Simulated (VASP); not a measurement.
# MgCd3 (P6_3/mmc) in VASP: relaxation of cell and atoms with r2SCAN

Aim: the relaxation of cell and atoms of MgCd3 with r2SCAN.

Program: VASP 6.6.1. These are calculated values, not measurements. Logs are shortened: lines on timing, memory, paths and dates and some standing lists are left out, and cuts for length are marked.

**1. The cell of the first run**

It takes space group P6_3/mmc (No. 194, hexagonal). The conventional cell has a = 6.332 Å, b = 6.332 Å, c = 4.854 Å, α = 90.00°, β = 90.00°, γ = 120.00°. Within 4.0 Å of Mg (site symmetry -6m2) lie 12 Cd at 3.04 to 3.17 Å. Within 4.0 Å of Cd (site symmetry mm2) lie 4 Mg at 3.04 to 3.17 Å and 8 Cd at 3.04 to 3.17 Å.

**2. Relaxation of cell and atoms, r2SCAN**

POSCAR

```
MgCd3
1.0
    6.3317081000      0.0000000000      0.0000000000
   -3.1658540000      5.4834200000      0.0000000000
    0.0000000000      0.0000000000      4.8544682000
Mg Cd
2 6
Direct
    0.6666666700      0.3333333300      0.7500000000
    0.3333333300      0.6666666700      0.2500000000
    0.6659658900      0.8329829400      0.7500000000
    0.3340341100      0.1670170600      0.2500000000
    0.8329829400      0.1670170600      0.2500000000
    0.1670170600      0.3340341100      0.7500000000
    0.1670170600      0.8329829400      0.7500000000
    0.8329829400      0.6659658900      0.2500000000
```

INCAR.step1

```
SYSTEM = MgCd3
PREC = Accurate ; ENCUT = 600
ISMEAR = -1 ; SIGMA = 0.05
LREAL = .False. ; LASPH = .True.
NELM = 100 ; GGA = PE
ALGO = Normal ; EDIFF = 1E-4
LWAVE = .True. ; LCHARG = .False.
KPAR = 4
```

INCAR.step2

```
SYSTEM = MgCd3
PREC = Accurate ; ENCUT = 600
EDIFF = 1E-6 ; ISMEAR = -1
SIGMA = 0.05 ; LREAL = .False.
LASPH = .True. ; NELM = 100
ALGO = Normal ; ISIF = 3
LWAVE = .False. ; LCHARG = .False.
METAGGA = R2SCAN ; LMIXTAU = .True.
IBRION = 2 ; NSW = 80
EDIFFG = -0.01 ; ISTART = 1
KPAR = 4
```

KPOINTS

```
regular mesh
0
Gamma
  7 7 8
  0 0 0
```

Potentials or basis: VASP PAW PBE potentials, release 64 (Mg, Cd).

On the command line:

```sh
$ cat potpaw_PBE.64/Mg/POTCAR potpaw_PBE.64/Cd/POTCAR > POTCAR
$ cp INCAR.step1 INCAR
$ mpirun -np 4 vasp_std > vasp.out
$ cp INCAR.step2 INCAR
$ mpirun -np 4 vasp_std > vasp.out
```

OUTCAR:

```text
SYSTEM = MgCd3
   PREC = Accurate
   ENCUT = 600
   EDIFF = 1E-6
   ISMEAR = -1
   LREAL = .False.
   LASPH = .True.
   NELM = 100
   ISIF = 3
   METAGGA = R2SCAN
   IBRION = 2
   NSW = 80
   EDIFFG = -0.01
   ISTART = 1

 ion  position               nearest neighbor table
   1  0.667  0.333  0.750-   5 3.04   5 3.04   8 3.04   8 3.04   4 3.04   4 3.04   3 3.17   3 3.17
                             7 3.17   7 3.17   6 3.17   6 3.17
   2  0.333  0.667  0.250-   7 3.04   7 3.04   6 3.04   6 3.04   3 3.04   3 3.04   4 3.17   4 3.17
                             5 3.17   5 3.17   8 3.17   8 3.17
   3  0.666  0.833  0.750-   2 3.04   2 3.04   8 3.04   8 3.04   5 3.04   5 3.04   6 3.16   7 3.16
                             1 3.17   1 3.17   6 3.17   7 3.17
   4  0.334  0.167  0.250-   1 3.04   1 3.04   6 3.04   6 3.04   7 3.04   7 3.04   8 3.16   5 3.16
                             2 3.17   2 3.17   8 3.17   5 3.17
   5  0.833  0.167  0.250-   1 3.04   1 3.04   3 3.04   3 3.04   6 3.04   6 3.04   8 3.16   4 3.16
                             2 3.17   2 3.17   8 3.17   4 3.17
   6  0.167  0.334  0.750-   2 3.04   2 3.04   4 3.04   4 3.04   5 3.04   5 3.04   7 3.16   3 3.16
                             1 3.17   1 3.17   7 3.17   3 3.17
   7  0.167  0.833  0.750-   2 3.04   2 3.04   4 3.04   4 3.04   8 3.04   8 3.04   6 3.16   3 3.16
                             1 3.17   1 3.17   6 3.17   3 3.17
   8  0.833  0.666  0.250-   1 3.04   1 3.04   3 3.04   3 3.04   7 3.04   7 3.04   5 3.16   4 3.16
                             2 3.17   2 3.17   5 3.17   4 3.17

  LATTYP: Found a hexagonal cell.
 ALAT       =     6.3317081000
 C/A-ratio  =     0.7666917241

  Lattice vectors:

 A1 = (   6.3317081000,   0.0000000000,   0.0000000000)
 A2 = (  -3.1658540000,   5.4834200000,   0.0000000000)
 A3 = (   0.0000000000,   0.0000000000,   4.8544682000)

Analysis of symmetry for initial positions (statically):
=====================================================================
 Subroutine PRICEL returns:
 Original cell was already a primitive cell.

 Routine SETGRP: Setting up the symmetry group for a
 hexagonal supercell.

 Subroutine GETGRP returns: Found 24 space group operations
 (whereof 12 operations were pure point group operations)
 out of a pool of 24 trial point group operations.

The static configuration has the point symmetry D_3d.
 The point group associated with its full space group is D_6h.

Analysis of symmetry for dynamics (positions and initial velocities):
=====================================================================
 Subroutine PRICEL returns:
 Original cell was already a primitive cell.

[... 131 lines left out ...]
   NELECT =      76.0000    total number of electrons
   NUPDOWN=      -1.0000    fix difference up-down
   EMIN   =  10.00;   EMAX   =-10.00  energy-range for DOS
   EFERMI =   0.00;   METHOD = LEGACY
   ISMEAR =    -1;   SIGMA  =   0.05  broadening in eV -4-tet -1-fermi 0-gaus
   EFERMI_NEDOS =   21; number of points for ismear=-14 and -15
   IALGO  =     38    algorithm
   IMIX   =      4    mixing-type and parameters
     AMIX     =   0.40;   BMIX     =  1.00
     AMIX_MAG =   1.60;   BMIX_MAG =  1.00
  volume/ion in A,a.u.               =      21.07       142.17
  Fermi-wavevector in a.u.,A,eV,Ry     =   1.255378  2.372321 21.442443  1.575975
  Thomas-Fermi vector in A             =   2.389138
   LORBIT       =      0    0 simple, 1 ext, 2 COOP (PROOUT), +10 PAW based schemes
   METAGGA = R2SCAN    functional components
   LHFCALC =     F    Hartree Fock is set to
   AEXX    =    0.0000 exact exchange contribution
   IVDW    =     0    specifies the selected vdW correction
   LEPSILON=     F    determine dielectric tensor
   LRPA    =     F    only Hartree local field effects (RPA)
 conjugate gradient relaxation of ions
 non-spin polarized calculation
  energy-cutoff  :      600.00
  volume of cell :      168.54
 maximum number of plane-waves:      5666
 NGX is ok and might be reduce to    54
   NGX = 25   NGY = 25   NGZ = 19

--------------------------------------- Ionic step        1  -------------------------------------------

 number of electron      76.0000000 magnetization

 Free energy of the ion-electron system (eV)
  ---------------------------------------------------
  ext. energy  EPLUGINS =         0.00000000
  ---------------------------------------------------
  free energy    TOTEN  =      -129.38485364 eV

  energy without entropy =     -129.36333405  energy(sigma->0) =     -129.37409384

------------------------ aborting loop because EDIFF is reached ----------------------------------------

  FORCE on cell =-STRESS in cart. coord.  units (eV):
  Direction    XX          YY          ZZ          XY          YZ          ZX
  --------------------------------------------------------------------------------------
  -------------------------------------------------------------------------------------
  Total       -0.6602304     -0.6602303      1.4405941     -0.0000000      0.0000000      0.0000000
  in kB       -6.2761313     -6.2761311     13.6942473     -0.0000001      0.0000000      0.0000000
  external PRESSURE =       0.3806617 kB  Pullay stress =       0.0000000 kB
[... 239 lines left out ...]
--------------------------------------- Ionic step        7  -------------------------------------------

 number of electron      76.0000009 magnetization

 Free energy of the ion-electron system (eV)
  ---------------------------------------------------
  ext. energy  EPLUGINS =         0.00000000
  ---------------------------------------------------
  free energy    TOTEN  =      -129.43045720 eV

  energy without entropy =     -129.41768309  energy(sigma->0) =     -129.42407015

 E-fermi :   3.2374     XC(G=0): -11.3972

 val. band max:        3.2271611258   @ k =   0.1429   0.1429   0.0000
 cond. band min:       3.2551960066   @ k =   0.2857   0.2857   0.0000
 fundamental gap:      0.0280348808
 Fermi energy:         3.2374303074

 k-point     1 :       0.0000    0.0000    0.0000
  band No.  band energies     occupation
      1      -7.0427      2.00000
      2      -6.9998      2.00000
      3      -6.9417      2.00000
      4      -6.9417      2.00000
      5      -6.8844      2.00000
      6      -6.8359      2.00000
[... 1141 lines left out ...]
     44       7.1902      0.00000
     45       7.4805      0.00000

 [... further k-points ...]

------------------------ aborting loop because EDIFF is reached ----------------------------------------

  FORCE on cell =-STRESS in cart. coord.  units (eV):
  Direction    XX          YY          ZZ          XY          YZ          ZX
  --------------------------------------------------------------------------------------
  -------------------------------------------------------------------------------------
  Total        0.0326602      0.0326602     -0.0007409      0.0000000     -0.0000000      0.0000000
  in kB        0.3114119      0.3114119     -0.0070644      0.0000000     -0.0000000      0.0000000
  external PRESSURE =       0.2052532 kB  Pullay stress =       0.0000000 kB
[... 23 lines left out ...]
  FREE ENERGIE OF THE ION-ELECTRON SYSTEM (eV)
  ---------------------------------------------------
  free  energy   TOTEN  =      -129.4304571952 eV

  energy  without entropy=     -129.4176830949  energy(sigma->0) =     -129.42407015

 reached required accuracy - stopping structural energy minimisation
```

OUTCAR.step1:

```text
SYSTEM = MgCd3
   PREC = Accurate
   ENCUT = 600
   ISMEAR = -1
   LREAL = .False.
   LASPH = .True.
[... 1407 lines left out ...]
      0.00000      1.83165      3.64085         0.000000      0.055614     -0.000000
     -1.57960      4.56760      3.64085         0.048163     -0.027807     -0.000000
      3.16585      3.65177      1.21362        -0.000000     -0.055614      0.000000
 -----------------------------------------------------------------------------------
    total drift:                               -0.000010      0.000005     -0.000000

  FREE ENERGIE OF THE ION-ELECTRON SYSTEM (eV)
  ---------------------------------------------------
  free  energy   TOTEN  =        -7.9842941618 eV

  energy  without entropy=       -7.9636435115  energy(sigma->0) =       -7.97396884
```

OSZICAR.step1:

```text
N       E                     dE             d eps       ncg     rms          rms(c)
DAV:   1     0.627332129110E+03    0.62733E+03   -0.41922E+04  3600   0.183E+03
DAV:   2     0.148791272548E+02   -0.61245E+03   -0.59785E+03  3670   0.449E+02
DAV:   3    -0.832311467050E+01   -0.23202E+02   -0.22955E+02  3969   0.948E+01
DAV:   4    -0.846085839268E+01   -0.13774E+00   -0.13744E+00  3906   0.597E+00
DAV:   5    -0.846140487190E+01   -0.54648E-03   -0.54643E-03  3846   0.373E-01    0.733E+00
DAV:   6    -0.801397377401E+01    0.44743E+00   -0.15177E+00  3990   0.960E+00    0.614E+00
DAV:   7    -0.798955243515E+01    0.24421E-01   -0.10515E-01  3790   0.185E+00    0.342E+00
DAV:   8    -0.798427939692E+01    0.52730E-02   -0.15063E-02  3768   0.900E-01    0.185E-01
DAV:   9    -0.798429416180E+01   -0.14765E-04   -0.53843E-04  3800   0.140E-01
   1 F= -.79842942E+01 E0= -.79739688E+01  d E =-.206507E-01
```

It took 32 min on 4 MPI ranks of Intel Xeon Platinum 8488C (Sapphire Rapids), shared host; peak memory 0.58 GiB.

What came out:

```
Free energy                           : -129.4305 eV
Relaxed volume                        : 21.00 Å³/atom
Relaxed cell                          : a = 6.207 Å, b = 6.207 Å, c = 5.036 Å, α = 90.00°, β = 90.00°, γ = 120.00°
Space group after relaxing (to 0.1 Å) : P6_3/mmc (No. 194)
Energy gained by relaxing             : 5.7 meV/atom
Ionic steps                           : 7
Pressure after relaxing               : 0.0 GPa
Largest force after relaxing          : 0.009 eV/Å
Band gap on the k mesh                : zero (bands 38 and 39 overlap by 1.34 eV)
```

Forces in eV/Å, atoms in the order of the input:
```
Mg   0.000  0.000  0.000
Mg   0.000  0.000  0.000
Cd   0.008  0.005  0.000
Cd  -0.008 -0.005  0.000
Cd   0.008 -0.005  0.000
Cd   0.000 -0.009  0.000
Cd  -0.008  0.005  0.000
Cd   0.000  0.009  0.000
```

The path:
```
step  energy change (eV)  largest force (eV/Å)  pressure (GPa)  volume (Å³)
   1              0.0000                0.0345            0.04       168.54
   2             -0.0174                0.0181           -0.07       168.66
   3             -0.0440                0.0277           -0.28       168.89
   4             -0.0444                0.0343           -0.27       168.91
   5             -0.0451                0.0175            0.21       167.46
   6             -0.0454                0.0238            0.03       167.98
   7             -0.0456                0.0095            0.02       168.03
```

Final structure:
```
CELL_PARAMETERS angstrom
6.20721 0.00000 0.00000
-3.10361 5.37560 0.00000
0.00000 0.00000 5.03582
ATOMIC_POSITIONS crystal
Mg 0.66667 0.33333 0.75000
Mg 0.33333 0.66667 0.25000
Cd 0.66529 0.83265 0.75000
Cd 0.33471 0.16735 0.25000
Cd 0.83265 0.16735 0.25000
Cd 0.16735 0.33471 0.75000
Cd 0.16735 0.83265 0.75000
Cd 0.83265 0.66529 0.25000
```

Levels at points of the mesh, in eV from the Fermi level:
```csv
k point,band 36,band 37,band 38,band 39,band 40,band 41
"(0.00, 0.00, 0.00)",-2.88,-2.77,-2.62,-0.75,2.93,2.93
"(0.00, 0.00, 0.50)",-1.96,-1.84,-1.84,-0.80,-0.80,-0.80
```

Caveat: the PAW data sets were made with another functional, which shifts forces and pressure a little.
